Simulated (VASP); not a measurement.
# InBi (F-43m) in VASP: a series of runs

The runs below take InBi through single point, with r2SCAN.

Program: VASP 6.6.1. These are calculated values, not measurements. Logs are shortened: lines on timing, memory, paths and dates and some standing lists are left out, and cuts for length are marked.

### 1 The cell of the first run

It takes space group F-43m (No. 216, cubic). The conventional cell has a = 6.619 Å, b = 6.619 Å, c = 6.619 Å, α = 90.00°, β = 90.00°, γ = 90.00°. Within 3.8 Å of In (site symmetry -43m) lie 4 Bi at 2.87 Å. Within 3.8 Å of Bi (site symmetry -43m) lie 4 In at 2.87 Å.

### 2 Single point, r2SCAN (36.25 Å³/atom)

POSCAR reads:

```
InBi
1.0
    0.0000000000      3.3094141783      3.3094141783
    3.3094141783      0.0000000000      3.3094141783
    3.3094141783      3.3094141783      0.0000000000
In Bi
1 1
Direct
    0.0000000000      0.0000000000      0.0000000000
    0.2500000000      0.2500000000      0.2500000000
```

INCAR.step1 reads:

```
SYSTEM = InBi
ALGO = Normal ; EDIFF = 1E-4
ENCUT = 520 ; GGA = PE
ISMEAR = 0 ; LASPH = .TRUE.
LCHARG = .FALSE. ; LREAL = .FALSE.
LWAVE = .TRUE. ; NBANDS = 21
NELM = 80 ; PREC = Accurate
SIGMA = 0.1
```

INCAR.step2 reads:

```
SYSTEM = InBi
ALGO = Normal ; EDIFF = 1E-6
ENCUT = 520 ; ISIF = 2
ISMEAR = 0 ; ISTART = 1
LASPH = .TRUE. ; LCHARG = .FALSE.
LMIXTAU = .TRUE. ; LREAL = .FALSE.
LWAVE = .FALSE. ; METAGGA = R2SCAN
NBANDS = 21 ; NELM = 80
PREC = Accurate ; SIGMA = 0.1
```

KPOINTS reads:

```
k-points
0
G
  12 12 12
  0 0 0
```

Potentials or basis: VASP PAW PBE potentials, release 64 (In_d, Bi_d).

The run is started by

```
$ cat potpaw_PBE.64/In_d/POTCAR potpaw_PBE.64/Bi_d/POTCAR > POTCAR
$ cp INCAR.step1 INCAR
$ mpirun -np 1 vasp_std > vasp.out
$ cp INCAR.step2 INCAR
$ mpirun -np 1 vasp_std > vasp.out
```

OUTCAR:

```text
SYSTEM = InBi
   EDIFF = 1E-6
   ENCUT = 520
   ISIF = 2
   ISMEAR = 0
   ISTART = 1
   LASPH = .TRUE.
   LREAL = .FALSE.
   METAGGA = R2SCAN
   NELM = 80
   PREC = Accurate

 ion  position               nearest neighbor table
   1  0.000  0.000  0.000-   2 2.87   2 2.87   2 2.87   2 2.87
   2  0.250  0.250  0.250-   1 2.87   1 2.87   1 2.87   1 2.87

  LATTYP: Found a face centered cubic cell.
 ALAT       =     6.6188283566

  Lattice vectors:

 A1 = (   0.0000000000,   3.3094141783,   3.3094141783)
 A2 = (   3.3094141783,   0.0000000000,   3.3094141783)
 A3 = (   3.3094141783,   3.3094141783,   0.0000000000)

Analysis of symmetry for initial positions (statically):
=====================================================================
 Subroutine PRICEL returns:
 Original cell was already a primitive cell.

 Routine SETGRP: Setting up the symmetry group for a
 face centered cubic supercell.

 Subroutine GETGRP returns: Found 24 space group operations
 (whereof 24 operations were pure point group operations)
 out of a pool of 48 trial point group operations.

The static configuration has the point symmetry T_d .

Analysis of symmetry for dynamics (positions and initial velocities):
=====================================================================
 Subroutine PRICEL returns:
 Original cell was already a primitive cell.

 Routine SETGRP: Setting up the symmetry group for a
 face centered cubic supercell.

 Subroutine GETGRP returns: Found 24 space group operations
 (whereof 24 operations were pure point group operations)
 out of a pool of 48 trial point group operations.

The dynamic configuration has the point symmetry T_d .

 Subroutine INISYM returns: Found 24 space group operations
 (whereof 24 operations are pure point group operations),
 and found     1 'primitive' translations

----------------------------------------------------------------------------------------

                                     Primitive cell

  volume of cell :      72.4909

  direct lattice vectors                    reciprocal lattice vectors
     0.000000000  3.309414178  3.309414178    -0.151084142  0.151084142  0.151084142
     3.309414178  0.000000000  3.309414178     0.151084142 -0.151084142  0.151084142
[... 78 lines left out ...]
   ICHARG =      0    charge: 1-file 2-atom 10-const
   ISPIN  =      1    spin polarized calculation?
   LNONCOLLINEAR =      F non collinear calculations
   LSORBIT =      F    spin-orbit coupling
   LASPH  =      T    aspherical Exc in radial PAW
   ENCUT  =  520.0 eV  38.22 Ry    6.18 a.u.   8.70  8.70  8.70*2*pi/ulx,y,z
   NELM   =     80;   NELMIN=  2; NELMDL=  0     # of ELM steps
   EDIFF  = 0.1E-05   stopping-criterion for ELM
   LREAL  =      F    real-space projection
   EDIFFG = 0.1E-04   stopping-criterion for IOM
   NSW    =      0    number of steps for IOM
   IBRION =     -1    ionic relax: 0-MD 1-quasi-New 2-CG
   NFREE  =      0    steps in history (QN), initial steepest desc. (CG)
   ISIF   =      2    stress and relaxation
   ISYM   =      2    0-nonsym 1-usesym 2-fastsym
   POTIM  = 0.5000    time-step for ionic-motion
   TEBEG  =    0.0;   TEEND  =   0.0 temperature during run
   PSTRESS=    0.0 pullay stress
   NELECT =      28.0000    total number of electrons
   NUPDOWN=      -1.0000    fix difference up-down
   EMIN   =  10.00;   EMAX   =-10.00  energy-range for DOS
   EFERMI =   0.00;   METHOD = LEGACY
   ISMEAR =     0;   SIGMA  =   0.10  broadening in eV -4-tet -1-fermi 0-gaus
   EFERMI_NEDOS =   21; number of points for ismear=-14 and -15
   IALGO  =     38    algorithm
   IMIX   =      4    mixing-type and parameters
     AMIX     =   0.40;   BMIX     =  1.00
     AMIX_MAG =   1.60;   BMIX_MAG =  1.00
  volume/ion in A,a.u.               =      36.25       244.60
  Fermi-wavevector in a.u.,A,eV,Ry     =   1.192247  2.253021 19.340054  1.421454
  Thomas-Fermi vector in A             =   2.328290
   LORBIT       =      0    0 simple, 1 ext, 2 COOP (PROOUT), +10 PAW based schemes
   METAGGA = R2SCAN    functional components
   LHFCALC =     F    Hartree Fock is set to
   AEXX    =    0.0000 exact exchange contribution
   IVDW    =     0    specifies the selected vdW correction
   LEPSILON=     F    determine dielectric tensor
   LRPA    =     F    only Hartree local field effects (RPA)
 non-spin polarized calculation
 Gauss-broadening in eV      SIGMA  =   0.10
  energy-cutoff  :      520.00
  volume of cell :       72.49
 maximum number of plane-waves:      1980
   NGX = 17   NGY = 17   NGZ = 17

 number of electron      28.0000009 magnetization

 Free energy of the ion-electron system (eV)
  ---------------------------------------------------
  ext. energy  EPLUGINS =         0.00000000
  ---------------------------------------------------
  free energy    TOTEN  =       -81.21355350 eV

  energy without entropy =      -81.21327217  energy(sigma->0) =      -81.21341283

 E-fermi :   5.0475     XC(G=0):  -9.4128

 val. band max:        5.0128161479   @ k =   0.0000   0.0000   0.0000
 cond. band min:       5.1469616300   @ k =   0.5000   0.0000   0.0000
 fundamental gap:      0.1341454821
 Fermi energy:         5.0474810607

 k-point     1 :       0.0000    0.0000    0.0000
  band No.  band energies     occupation
      1     -18.1306      2.00000
      2     -18.1306      2.00000
      3     -18.1306      2.00000
      4     -18.0895      2.00000
      5     -18.0895      2.00000
      6     -10.2794      2.00000
[... 565 lines left out ...]
     20      13.5148      0.00000
     21      13.6306      0.00000

 [... further k-points ...]

------------------------ aborting loop because EDIFF is reached ----------------------------------------

  FORCE on cell =-STRESS in cart. coord.  units (eV):
  Direction    XX          YY          ZZ          XY          YZ          ZX
  --------------------------------------------------------------------------------------
  -------------------------------------------------------------------------------------
  Total        1.1588230      1.1588230      1.1588230      0.0000000      0.0000000     -0.0000000
  in kB       25.6120491     25.6120491     25.6120491      0.0000000      0.0000000     -0.0000000
  external PRESSURE =      25.6120491 kB  Pullay stress =       0.0000000 kB

 VOLUME and BASIS-vectors are now :
 -----------------------------------------------------------------------------
  energy-cutoff  :      520.00
  volume of cell :       72.49
      direct lattice vectors                 reciprocal lattice vectors
     0.000000000  3.309414178  3.309414178    -0.151084142  0.151084142  0.151084142
     3.309414178  0.000000000  3.309414178     0.151084142 -0.151084142  0.151084142
     3.309414178  3.309414178  0.000000000     0.151084142  0.151084142 -0.151084142

 POSITION                                       TOTAL-FORCE (eV/Angst)
 -----------------------------------------------------------------------------------
      0.00000      0.00000      0.00000         0.000000      0.000000     -0.000000
      1.65471      1.65471      1.65471        -0.000000     -0.000000      0.000000
 -----------------------------------------------------------------------------------
    total drift:                               -0.000001     -0.000001     -0.000001

  FREE ENERGIE OF THE ION-ELECTRON SYSTEM (eV)
  ---------------------------------------------------
  free  energy   TOTEN  =       -81.2135535000 eV

  energy  without entropy=      -81.2132721658  energy(sigma->0) =      -81.21341283
```

OSZICAR.step1:

```text
N       E                     dE             d eps       ncg     rms          rms(c)
DAV:   1     0.259346598310E+03    0.25935E+03   -0.14299E+04  3039   0.161E+03
DAV:   2     0.160627606326E+02   -0.24328E+03   -0.23857E+03  3064   0.408E+02
DAV:   3    -0.557649634086E+01   -0.21639E+02   -0.21510E+02  3593   0.139E+02
DAV:   4    -0.637553740036E+01   -0.79904E+00   -0.79868E+00  3642   0.290E+01
DAV:   5    -0.642576482689E+01   -0.50227E-01   -0.50226E-01  4653   0.619E+00    0.326E+00
DAV:   6    -0.636204170865E+01    0.63723E-01   -0.10892E-01  4195   0.455E+00    0.182E+00
DAV:   7    -0.635070721078E+01    0.11334E-01   -0.59426E-02  4721   0.246E+00    0.338E-01
DAV:   8    -0.635159270641E+01   -0.88550E-03   -0.67694E-03  3768   0.105E+00    0.135E-01
DAV:   9    -0.635228742250E+01   -0.69472E-03   -0.93912E-04  3667   0.231E-01    0.476E-02
DAV:  10    -0.635235473026E+01   -0.67308E-04   -0.87948E-05  3025   0.779E-02
   1 F= -.63523547E+01 E0= -.63517391E+01  d E =-.123123E-02
```

Wall time 10 min (1 thread of Intel Xeon 8259CL, shared host); peak memory 0.29 GiB.

Results:

| Quantity | Value |
| --- | --- |
| Free energy | -81.2136 eV |
| Pressure | 2.6 GPa |
| Band gap on the k mesh | zero (filled and empty bands touch) |

Levels at points of the mesh, in eV from the Fermi level:
```
           k point  band 11  band 12  band 13  band 14  band 15  band 16  band 17  band 18
(0.00, 0.00, 0.00)   -12.39    -1.36    -0.03    -0.03    -0.03     3.07     3.07     3.08
(0.50, 0.00, 0.00)   -11.27    -5.95    -1.11    -1.11     0.10     4.00     4.00     6.03
(0.50, 0.50, 0.00)   -10.85    -6.17    -2.41    -2.41     1.21     1.43     8.37     8.37
```

Caveat: the PAW data sets were made with another functional, which shifts forces and pressure a little; spin-orbit coupling is left out, which moves the levels of the heavy elements.

(Continued in part 2 of 2.)
